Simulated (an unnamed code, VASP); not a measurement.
# Al36Ga11N48 (V_Ga) in two plane-wave programs

One calculation is typed for both programs; each brings its own data sets. How far apart do they land? The cell is taken from a series of runs on this material, whose earlier steps may have relaxed, scaled, displaced or heated it; both programs get it as it stands.

Program: the unnamed code. Level of theory: plane waves, with VASP 6.6.1 beside it; r2SCAN. Results are calculated unless marked as measured.

### Step 1. The structure

The cell holds 95 atoms: 36 Al, 11 Ga and 48 N. Its edges and angles: a = 10.087 Å, b = 9.390 Å, c = 10.836 Å, α = 90.0°, β = 90.0°, γ = 90.0°. It derives from Al3GaN4 (Al3GaN4 (Pm)). Nearest the centre at fractional (0.750, 0.667, 0.333): N82 at 2.06 Å, N90 at 2.07 Å, N91 at 2.11 Å, N88 at 2.18 Å, Al8 at 3.10 Å, Al14 at 3.10 Å, N64 at 3.11 Å, Ga45 at 3.11 Å.

### Step 2. The unnamed code: single point, r2SCAN

The unnamed code runs on its default PAW (the set named soft_2) files.

With cell and atoms fixed, the geometry can't cause a difference; cores, projectors, grids and the points listed under the comparison can.

Contents of input.yaml:

```yaml
crystal:
  checkpoint: "../q0_M1.relax.run"
  host: checkpoint
basis:
  ecutwfc: 500
  xc_grid: 2
hamiltonian:
  xc: r2scan
kpoints:
  mp_grid: { grid: [1, 1, 1], shift: [0.25, 0.25, 0.25] }
magnetization:
  spin_polarized: true
  initial_magnetization: 1
  spin_locking: { lock_magnetization: hard }
scf:
  occupations: { method: fermi_dirac, width: 0.01 }
  max_iter: 100
output:
  forces: true
  eigenvalues: true
  charged_corrections:
    epsilon: [4.99, 4.79, 4.8]
    static_epsilon: [9.98, 8.63, 8.67]
    defect_position: [0.74971, 0.666667, 0.333101]
  eigenstates: { localisation: true }
  populations: true
  efg: {}
checkpoint:
  write: "../q0_M1.r2scan.run"
  compress: false
  write_wavefunctions: false
  write_every: 100000
```

The run is started by

```console
$ dft run input.yaml --threads 4 --pin off --max-ram 14131MiB --backend cpu --events-out ev --progress --plain --runs-dir out
```

Numbers of over 12 decimals in the logs are rounded to 6 here.

What it wrote:

```text
Warning: This run holds its total moment fixed (magnetization.spin_locking.lock_magnetization: hard) and mixes its density by anderson or broyden (scf.mixing.algorithm, typed or taken by auto). Slabs with a fixed moment have converged under broyden above another state at the same moment, at the default mixing steps and at smaller ones, and under scf.lower_state_search: standard, light or off a state that such a mixer [...]
crystal.checkpoint: the structure is that of <dir>, a `relax` run, at its step 6: its result, under pbesol at a charge of 0 e; 95 atoms read, 4 with a starting moment; this deck's functional is r2scan; this run starts in the magnetic order that was found there; no density is read with it (checkpoint.read); crystal.structure_sha256 for this input is
Engine: dft, aarch64-unknown-linux-gnu
Pseudopotentials: kind: paw
Pseudopotential: Al, paw, valence charge 3, recommended cutoff 500 eV (meta_gga), Al.paw
Pseudopotential: Ga, paw, valence charge 13, recommended cutoff 500 eV (meta_gga), Ga.paw
Pseudopotential: N, paw, valence charge 5, recommended cutoff 500 eV (meta_gga), N.paw
Functional definition: r2SCAN
  parameter k0 = 0.174
  parameter k1 = 0.065
  parameter a1 = 4.9479
  exchange = r2scan_x(k0 = k0, k1 = k1, a1 = a1)
  correlation = r2scan_c
Crystal: 95 atoms, lattice volume = 1026.364 Å³
Basis set: ecut = 500 eV, 25977 PW (Γ), exchange–correlation on 150×144×160 points (8 copies of the dense FFT grid, shifted against one another)
Bands: 341, of which v1, the nominal top of the filled ones, is band 246 counted from 1 (245 counted from 0)
Symmetry: 1 space group operations
Space group: P1 (ITA 1), of the structure as read, at distance tolerance 1.0e-4 Å
Magnetic group: BNS 1.1 (UNI 1), of the structure as read, at distance tolerance 1.0e-4 Å
k-points: 1
Non-local potential: Al, projectors of the file, l = 0: 2, l = 1: 2, l = 2: 1
Non-local potential: Ga, projectors of the file, l = 0: 2, l = 1: 2, l = 2: 3, l = 3: 1
Non-local potential: N, projectors of the file, l = 0: 2, l = 1: 2, l = 2: 1
PAW form: soft (Blöchl's): semilocal exchange-correlation on the pseudo side does not see the compensation charge
PAW frozen core: Al, regenerated for the run's functional (the file was generated under x = pbe(κ = 0.804, μ = 0.219515), c = pbe(β = 0.066725))
PAW frozen core: Ga, regenerated for the run's functional (the file was generated under x = pbe(κ = 0.804, μ = 0.219515), c = pbe(β = 0.066725))
PAW frozen core: N, regenerated for the run's functional (the file was generated under x = pbe(κ = 0.804, μ = 0.219515), c = pbe(β = 0.066725))
PAW one-centre angular grid: Al, 302 points (default); XC on 160 Gauss nodes
PAW one-centre angular grid: Ga, 590 points (default); XC on 160 Gauss nodes
PAW one-centre angular grid: N, 302 points (default); XC on 160 Gauss nodes
Initial density: superposition of atomic densities (chi_scale 0.1, normalization cell, long waves kept (reshape's long-wave potential 0.33 eV rms))
Starting moments: Σ|m| = 1.76545 μB on 4 of 95 sites
Initial wavefunctions: pseudopotential atomic-orbital guess
Functional: x = r2scan, c = r2scan; τ floored in thin density (d = 2e-4 eV/Å³)
SCF iter   1: F=—  HF=-79783.496260 eV  |F-HF|=—  |Δ(HF+E_count)|=         —  Δρ=6.47e-2 (↑6.46e-2 ↓6.47e-2)  dr2=1.86e2  dr2_τ=5.63e0  dr2_m=6.87e-1  M=1.000 μB ∫|m|=2.880 μB  β_m=1.00  ethr=3.10e-3  ⟨swp⟩=6.0  Hψ=2562  notcnv=0  defer=141
preconditioner: auto → Resta (q_TF=auto, 2.413 Å⁻¹)  ε∞=3.4  [insulator: Δε(μ)=0.259 eV  Ē_g=16.634 eV  σ=0.010 eV  W_gap=1.00  n_scr=248 (ndim 8)  ℏωp=25.7 eV  f_vac=0.000  D(μ)=0.00/eV (n_scr^D=0)  ε∞_Penn≈3.4]
spin=Collinear: Resta preconditioning applied to the charge; magnetization (m = ρ↑ − ρ↓) channel mixes plain (no charge-response kernel on spin).
SCF iter   2: F=—  HF=-79748.763446 eV  |F-HF|=—  |Δ(HF+E_count)|=    3.47e1  Δρ=3.58e-2 (↑3.58e-2 ↓3.57e-2)  dr2=5.60e1  dr2_τ=4.20e-1  dr2_m=3.81e-2  M=1.000 μB ∫|m|=3.165 μB  β_m=1.00  ethr=3.10e-3  ⟨swp⟩=3.0  Hψ=1299  notcnv=0  defer=180  κ⁻¹=1.0e0(r=1)
SCF iter   3: F=—  HF=-79742.082508 eV  |F-HF|=—  |Δ(HF+E_count)|=    6.68e0  Δρ=1.69e-2 (↑1.69e-2 ↓1.69e-2)  dr2=6.52e0  dr2_τ=3.27e-1  dr2_m=4.69e-3  M=1.000 μB ∫|m|=3.234 μB  β_m=0.30  ethr=3.10e-3  ⟨swp⟩=3.0  Hψ=1287  notcnv=0  defer=183  κ⁻¹=9.1e-3(r=2)
[...]
k-point 0 ↓: bands = [... 242 lower, 7.0640, 7.0861, 7.7823, 8.4282, 8.6624, 12.2507, 12.8103, 13.0692, ... 91 higher]
--- Löwdin populations: 95 sites ---
  site symbol       q [e]    m [muB]
     0     Al      1.8406    -0.0001
     1     Al      1.8389    -0.0030
     2     Al      1.8461     0.0002
     3     Ga     12.2010     0.0002
     4      N      6.0017     0.0036
     5      N      6.0725     0.0002
     6      N      5.9388    -0.0022
     7      N      6.0074     0.0009
     8     Al      1.8409    -0.0001
     9     Al      1.8385    -0.0002
    10     Al      1.8467    -0.0015
    11     Ga     12.2008    -0.0001
    12      N      6.0035     0.0007
    13      N      6.0714    -0.0003
    14      N      5.9390     0.0002
    15      N      6.0058    -0.0009
    16     Al      1.8419     0.0000
    17     Al      1.8415    -0.0139
    18     Al      1.8466    -0.0001
    19     Ga     12.2010     0.0004
    20      N      6.0019     0.0024
    21      N      6.0715     0.0052
    22      N      5.9282    -0.0479
    23      N      6.0071     0.0013
[...]
87     Al      1.8438    -0.0140
    88     Al      1.8377     0.0002
    89     Al      1.8444    -0.0005
    90     Ga     12.1985    -0.0027
    91      N      6.0058    -0.0004
    92      N      6.0774    -0.0008
    93      N      5.9275     0.0431
    94      N      6.0099    -0.0001
  spilling = 0.006113 (of n_electrons = 491.000000)
```

The job ended after 3.1 min (4 threads of Arm Neoverse V2, shared host; peak memory 4.6 GiB).

In the SCF lines HF is the Harris–Foulkes energy and dr2 the Hartree energy of the density residual, in eV; the loop may stop once dr2 is under the threshold and the program's other checks hold. Hψ counts applications of the Hamiltonian.

### Step 3. VASP: single point, r2SCAN

The same cell, functional, mesh and smearing now go to VASP, with its own data sets.

Lines of VASP's logs that name or quote its potential files are left out.

Contents of INCAR:

```
SYSTEM = Al36Ga11N48
PREC = Accurate
ENCUT = 580
EDIFF = 1E-06
NELM = 200
ISMEAR = -1
SIGMA = 0.01
LREAL = Auto
ALGO = Normal
METAGGA = R2SCAN
LASPH = .TRUE.
NBANDS = 312
ISPIN = 2
MAGMOM = 0 -0 -0 -0 -0 -0 -0 -0 -0 -0 -0 -0 -0 -0 -0 -0 -0 -0 -0 0 -0 -0 0 0 -0 0 -0 -0 0 0 -0 0 0 -0 0 -0 -0 -0 -0 -0 -0 -0 0 0 0 0 -0 0 0 -0 0 0 -0 0 -0 0 0 -0.04 0 0 0 -0 -0 0.01 0 -0.04 -0.03 -0 0 0 0 -0 -0 0.07 -0 0 -0 0.01 0.03 -0 -0 0.38 0 0 -0 0.03 0.02 -0.57 -0 0.42 0.42 -0 -0 0.03 -0
LORBIT = 11
LWAVE = .FALSE.
LCHARG = .FALSE.
ISIF = 2
ISYM = 0
NUPDOWN = 1
GGA_COMPAT = .FALSE.
LMIXTAU = .TRUE.
NCORE = 2
```

Contents of POSCAR:

```
Al36Ga11N48
1.0
   10.0869203595      0.0000000000      0.0002527838
    0.0000000000      9.3901567821      0.0000000000
   -0.0064481587      0.0000000000     10.8360190400
Al Ga N
36 11 48
Direct
    0.2497966340      0.1665870471      0.0831682721
    0.0002381747      0.1665981256      0.4166992248
    0.0009351391      0.9999196356      0.1654571967
[... 4 atom lines left out ...]
    0.0004735020      0.5011392448      0.4162728242
    0.0009484439      0.3332475673      0.1654213975
[... 4 atom lines left out ...]
    0.0008769928      0.8320276132      0.4163411678
    0.0013561082      0.6665986138      0.1665115027
[... 2 atom lines left out ...]
    0.0006164324      0.6664611411      0.6657429063
[... 2 atom lines left out ...]
    0.5000480721      0.0003933525      0.1655681313
[... 3 atom lines left out ...]
    0.7493343211      0.4984223066      0.0843978683
    0.5015779560      0.4966464164      0.4192256078
    0.5000941073      0.3330187722      0.1656053644
    0.7490213058      0.5015016139      0.5842689771
[... 2 atom lines left out ...]
    0.7491248481      0.8350918502      0.0847440529
    0.5016978623      0.8367507083      0.4192094962
    0.5015684850      0.6666639908      0.1624891944
    0.7489514837      0.8313164026      0.5845279234
[... 1 atom line left out ...]
    0.4999848562      0.6665491445      0.6663408813
[... 6 atom lines left out ...]
    0.7489140393      0.9982435832      0.3307822941
[... 1 atom line left out ...]
    0.7489687656      0.3358631871      0.3309815225
[... 2 atom lines left out ...]
    0.0565049852      0.9999741958      0.3324956637
[... 7 atom lines left out ...]
    0.0563351059      0.3331414278      0.3324890210
    0.0623120282      0.4994459632      0.0833755904
    0.3127223336      0.4990379740      0.4202722869
[... 2 atom lines left out ...]
    0.0618015428      0.5002662175      0.5833453632
[... 2 atom lines left out ...]
    0.0575874259      0.6665728269      0.3327282310
    0.0624065088      0.8337286215      0.0834225036
    0.3128853981      0.8341558320      0.4203047093
    0.3118288592      0.6665863028      0.1619764693
[... 1 atom line left out ...]
    0.0619729412      0.8326705133      0.5834257702
[... 2 atom lines left out ...]
    0.5554685426      0.0007360586      0.3324870560
[... 2 atom lines left out ...]
    0.8120131677      0.0010074733      0.1622866871
[... 3 atom lines left out ...]
    0.8112213632      0.9995663567      0.6634377532
    0.5554430384      0.3326228694      0.3325563231
    0.5609507527      0.4990821807      0.0830012400
    0.8161426710      0.4885447910      0.4255590614
    0.8120059053      0.3324668035      0.1622934340
[... 1 atom line left out ...]
    0.5606389210      0.4997580610      0.5847362986
    0.8122821018      0.4990718436      0.9199319766
    0.8111522188      0.3329571209      0.6631747563
    0.5337235163      0.6666729002      0.3333461239
    0.5608708861      0.8342850349      0.0829948003
    0.8164355417      0.8452706276      0.4257808036
    0.8166798394      0.6668217844      0.1490696014
[... 1 atom line left out ...]
    0.5606972490      0.8333811837      0.5847744907
    0.8124326015      0.8337847298      0.9202276058
    0.8115908235      0.6664048163      0.6644994087
```

Contents of KPOINTS:

```
Points of the shifted mesh
1
Reciprocal
 0.2500000000  0.2500000000  0.2500000000 1
```

The projector-augmented-wave data sets are Al, Ga_d and N (PBE family, release 64).

The run is started by

```console
$ mpirun -np 8 vasp_std
```

What it wrote:

```text
[banner, memory and clock lines left out]
running    8 mpi-ranks, on    1 nodes
[...]
|                                                                             |
|               ----> ADVICE to this user running VASP <----                  |
|                                                                             |
|     You enforced a specific xc type in the INCAR file but a different       |
|     [... a line on the potential file left out ...]
|     I HOPE YOU KNOW WHAT YOU ARE DOING!                                     |
|                                                                             |

 LDA part: xc-table for (None), standard interpolation
 POSCAR, INCAR and KPOINTS ok, starting setup
[...]
entering main loop
       N       E                     dE             d eps       ncg     rms          rms(c)
DAV:   1     0.720564571529E+04    0.72056E+04   -0.19878E+05  1264   0.217E+03
DAV:   2     0.116364968569E+04   -0.60420E+04   -0.56220E+04  1248   0.635E+02
DAV:   3    -0.893790414268E+03   -0.20574E+04   -0.19067E+04  1768   0.268E+02
DAV:   4    -0.113293019095E+04   -0.23914E+03   -0.23545E+03  1744   0.986E+01
[...]
DAV:  25    -0.935659337155E+03   -0.42749E-05   -0.19172E-06   856   0.608E-03    0.196E-03
DAV:  26    -0.935659338247E+03   -0.10927E-05   -0.88984E-07   728   0.439E-03    0.120E-03
DAV:  27    -0.935659338767E+03   -0.51948E-06   -0.62153E-07   720   0.356E-03
   1 F= -.93565934E+03 E0= -.93565934E+03  d E =-.282821E-11  mag=     1.0000
```

Hardware: 8 MPI ranks of AMD EPYC 9R45 (Zen 5), shared host.

OUTCAR, selected parts (step 3):

```text
  FREE ENERGIE OF THE ION-ELECTRON SYSTEM (eV)
  ---------------------------------------------------
  free  energy   TOTEN  =      -935.6593387668 eV

  energy  without entropy=     -935.6593387668  energy(sigma->0) =     -935.65933877

 magnetization (x)
# of ion       s       p       d       tot
------------------------------------------
    1        0.000   0.000   0.000   0.000
    2       -0.000  -0.000   0.000  -0.001
    3       -0.000  -0.000   0.000  -0.000
    4       -0.000  -0.000   0.000  -0.000
    5       -0.000  -0.000   0.000  -0.000
    6       -0.000  -0.000   0.000  -0.000
    7        0.000  -0.000   0.000  -0.000
    8       -0.002  -0.003   0.000  -0.005
    9       -0.000  -0.000   0.000  -0.000
   10       -0.000  -0.000   0.000  -0.000
   11       -0.000  -0.000   0.000  -0.000
   12       -0.000  -0.000   0.000  -0.000
   13        0.000  -0.000   0.000  -0.000
[...]
--------------------------------------------------
tot          0.019   0.696   0.022   0.736
```

The run ends at a pressure of -0.37 GPa, with forces up to 0.33 eV/Å.

### Step 4. Side by side

Known differences besides the potentials themselves: VASP starts from the moments at which the unnamed code ended; VASP keeps PBE cores, the unnamed code makes them for the functional; the cutoff is 500 eV in the unnamed code and 580 eV in VASP (PREC = Accurate, projectors in real space); site moments are counted in spheres of each program's own size. Total energies have different zeros and are not compared.

Both answers:

```
                             quantity  unnamed  VASP  difference
total moment, fixed by the input (μB)    1.00   1.00        0.00
                   moment on N88 (μB)   -0.57  -0.55       -0.02
                   moment on N91 (μB)    0.42   0.41       +0.01
                   moment on N90 (μB)    0.42   0.41       +0.01
                   moment on N82 (μB)    0.38   0.37       +0.01
                   moment on N74 (μB)    0.07   0.07        0.00
```

Forces on 8 of the 95 atoms, those with the largest forces and the largest differences (eV/Å; atoms numbered as in POSCAR):

```
atom         unnamed x, y, z            VASP x, y, z
Al26   -0.139, -0.250, 0.129   -0.151, -0.256, 0.135
Al32    -0.155, 0.236, 0.130    -0.170, 0.241, 0.137
Al33  -0.142, -0.004, -0.274  -0.150, -0.004, -0.280
 N58     0.140, 0.044, 0.050     0.190, 0.044, 0.128
 N66    0.133, -0.042, 0.045    0.181, -0.041, 0.122
 N78     0.024, 0.008, 0.088     0.076, 0.008, 0.168
 N86     0.018, 0.017, 0.102     0.071, 0.018, 0.185
 N94    0.012, -0.012, 0.103    0.062, -0.011, 0.185
```

The forces differ by 28 meV/Å r.m.s., which is 40.6 % of the r.m.s. force of 0.070 eV/Å (both taken over all components).

### Step 5. Results

```
r.m.s. force difference (single point, r2SCAN) : 28 meV/Å
```

The r.m.s. force difference is 28 meV/Å (single point, r2SCAN), beyond the 12 meV/Å picked in this series as the mark of a large difference. What causes the difference of the single point, r2SCAN pair stays open here. How closely two codes agree says nothing of how well the functional describes the real material.

[Lines on the potential files, build, host, timing and source positions are cut from VASP's logs without a mark.]

[Logs are printed without paths, hosts, clocks, repeated set-up lines and the standing remarks that a program may print on its own settings, such as how far it seeks lower states.]

[Hosts, paths, dates, database ids (printed as entryN), source tags and the programs' standing remarks are cut or masked in the printed files.]

[VASP runs that did not converge can be left out without a line of their own.]
